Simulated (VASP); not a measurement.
# LaTe (Fm-3m) in VASP: further runs, part 2 of 2

VASP 6.6.1. The steps go on from the part before.

## 3. Relaxation of cell and atoms, PBEsol

This run uses another cell than the first one, of 33.32 Å³/atom.

File INCAR:

```
SYSTEM = LaTe
ALGO = Normal
EDIFF = 1E-7
EDIFFG = -0.01
ENCUT = 600
GGA = PS
IBRION = 2
ISIF = 3
ISMEAR = -1
LASPH = .True.
LCHARG = .False.
LREAL = .False.
LWAVE = .False.
NELM = 60
NSW = 80
PREC = Accurate
SIGMA = 0.05
```

File KPOINTS:

```
k-points
0
Gamma
  11 11 11
  0 0 0
```

File POSCAR:

```
LaTe
1.0
    0.0000000000      3.2180000000      3.2180000000
    3.2180000000      0.0000000000      3.2180000000
    3.2180000000      3.2180000000      0.0000000000
La Te
1 1
Direct
    0.0000000000      0.0000000000      0.0000000000
    0.5000000000      0.5000000000      0.5000000000
```

Potentials or basis: VASP PAW PBE potentials, release 64 (La, Te).

Started as:

```bash
cat potpaw_PBE.64/La/POTCAR potpaw_PBE.64/Te/POTCAR > POTCAR
mpirun -np 1 vasp_std > vasp.out
```

OUTCAR:

```text
SYSTEM = LaTe
   EDIFF = 1E-7
   EDIFFG = -0.01
   ENCUT = 600
   GGA = PS
   IBRION = 2
   ISIF = 3
   ISMEAR = -1
   LASPH = .True.
   LREAL = .False.
   NELM = 60
   NSW = 80
   PREC = Accurate

 ion  position               nearest neighbor table
   1  0.000  0.000  0.000-   2 3.22   2 3.22   2 3.22   2 3.22   2 3.22   2 3.22
   2  0.500  0.500  0.500-   1 3.22   1 3.22   1 3.22   1 3.22   1 3.22   1 3.22

  LATTYP: Found a face centered cubic cell.
 ALAT       =     6.4360000000

  Lattice vectors:

 A1 = (   0.0000000000,   3.2180000000,   3.2180000000)
 A2 = (   3.2180000000,   0.0000000000,   3.2180000000)
 A3 = (   3.2180000000,   3.2180000000,   0.0000000000)

Analysis of symmetry for initial positions (statically):
=====================================================================
 Subroutine PRICEL returns:
 Original cell was already a primitive cell.

 Routine SETGRP: Setting up the symmetry group for a
 face centered cubic supercell.

 Subroutine GETGRP returns: Found 48 space group operations
 (whereof 48 operations were pure point group operations)
 out of a pool of 48 trial point group operations.

The static configuration has the point symmetry O_h .

Analysis of symmetry for dynamics (positions and initial velocities):
=====================================================================
 Subroutine PRICEL returns:
 Original cell was already a primitive cell.
[... 231 lines left out ...]
  ---------------------------------------------------
  ext. energy  EPLUGINS =         0.00000000
  ---------------------------------------------------
  free energy    TOTEN  =       -12.07734370 eV

  energy without entropy =      -12.06535874  energy(sigma->0) =      -12.07135122

 E-fermi :   8.4060     XC(G=0):  -9.7734

 val. band max:        8.3845738389   @ k =   0.0000   0.0000   0.0000
 cond. band min:       8.4141043012   @ k =   0.0909   0.0000   0.0000
 fundamental gap:      0.0295304622
 Fermi energy:         8.4060186102

 k-point     1 :       0.0000    0.0000    0.0000
  band No.  band energies     occupation
      1     -24.9296      2.00000
      2      -8.5991      2.00000
      3      -8.5991      2.00000
      4      -8.5991      2.00000
      5      -3.9337      2.00000
      6       6.1541      2.00000
      7       6.1541      2.00000
      8       6.1541      2.00000
      9       8.3846      1.21122
     10       8.3846      1.21122
     11       8.3846      1.21122
     12       9.0803      0.00000
[... 331 lines left out ...]
 k-point    24 :      -0.1818    0.1818    0.0000
  band No.  band energies     occupation
      1     -24.9126      2.00000
      2      -8.9015      2.00000
      3      -8.6792      2.00000
      4      -8.5964      2.00000
      5      -3.2502      2.00000
      6       4.0116      2.00000
      7       4.8126      2.00000
      8       5.3848      2.00000
      9       8.7380      0.00261
     10       8.9415      0.00004
     11       9.5652      0.00000
     12       9.6155      0.00000

 [... further k-points ...]

------------------------ aborting loop because EDIFF is reached ----------------------------------------

  FORCE on cell =-STRESS in cart. coord.  units (eV):
  Direction    XX          YY          ZZ          XY          YZ          ZX
  --------------------------------------------------------------------------------------
  -------------------------------------------------------------------------------------
  Total       -0.0004205     -0.0004205     -0.0004205     -0.0000000      0.0000000      0.0000000
  in kB       -0.0103273     -0.0103273     -0.0103273     -0.0000000      0.0000000      0.0000000
  external PRESSURE =      -0.0103273 kB  Pullay stress =       0.0000000 kB
[... 17 lines left out ...]
  FREE ENERGIE OF THE ION-ELECTRON SYSTEM (eV)
  ---------------------------------------------------
  free  energy   TOTEN  =       -12.0773436976 eV

  energy  without entropy=      -12.0653587386  energy(sigma->0) =      -12.07135122

 reached required accuracy - stopping structural energy minimisation
```

Wall time 88 s (1 thread of Intel Xeon Platinum 8488C (Sapphire Rapids), shared host); peak memory 0.27 GiB.

What came out:

* Free energy: -12.0773 eV
* Relaxed volume: 32.62 Å³/atom
* Relaxed cell: a = 4.519 Å, b = 4.519 Å, c = 4.519 Å, α = 60.00°, β = 60.00°, γ = 60.00°
* Space group after relaxing (to 0.1 Å): Fm-3m (No. 225)
* Energy gained by relaxing: 2.8 meV/atom
* Ionic steps: 3
* Pressure after relaxing: 0.0 GPa
* Band gap on the k mesh: zero (an odd number of electrons rules out a gap without spin polarisation)

Step by step:
| step | energy change (eV) | largest force (eV/Å) | pressure (GPa) | volume (Å³) |
| --- | --- | --- | --- | --- |
| 1 | 0.0000 | 0.0000 | -1.26 | 66.65 |
| 2 | -0.0021 | 0.0000 | 1.08 | 64.16 |
| 3 | -0.0056 | 0.0000 | 0.00 | 65.24 |

Final structure:
```
La Te
1.0
     0.00000    3.19522    3.19522
     3.19522    0.00000    3.19522
     3.19522    3.19522    0.00000
La Te
1 1
Direct
  0.00000 0.00000 0.00000
  0.50000 0.50000 0.50000
```

Levels at points of the mesh, in eV from the Fermi level:
```
           k point  band 7  band 8  band 9  band 10  band 11  band 12
(0.00, 0.00, 0.00)   -2.25   -2.25   -0.02    -0.02    -0.02     0.67
```

Caveat: the PAW data sets were made with another functional, which shifts forces and pressure a little; spin-orbit coupling is left out, which moves the levels of the heavy elements.

The gap in the log of VASP goes by the Fermi energy; the results here count the filled bands.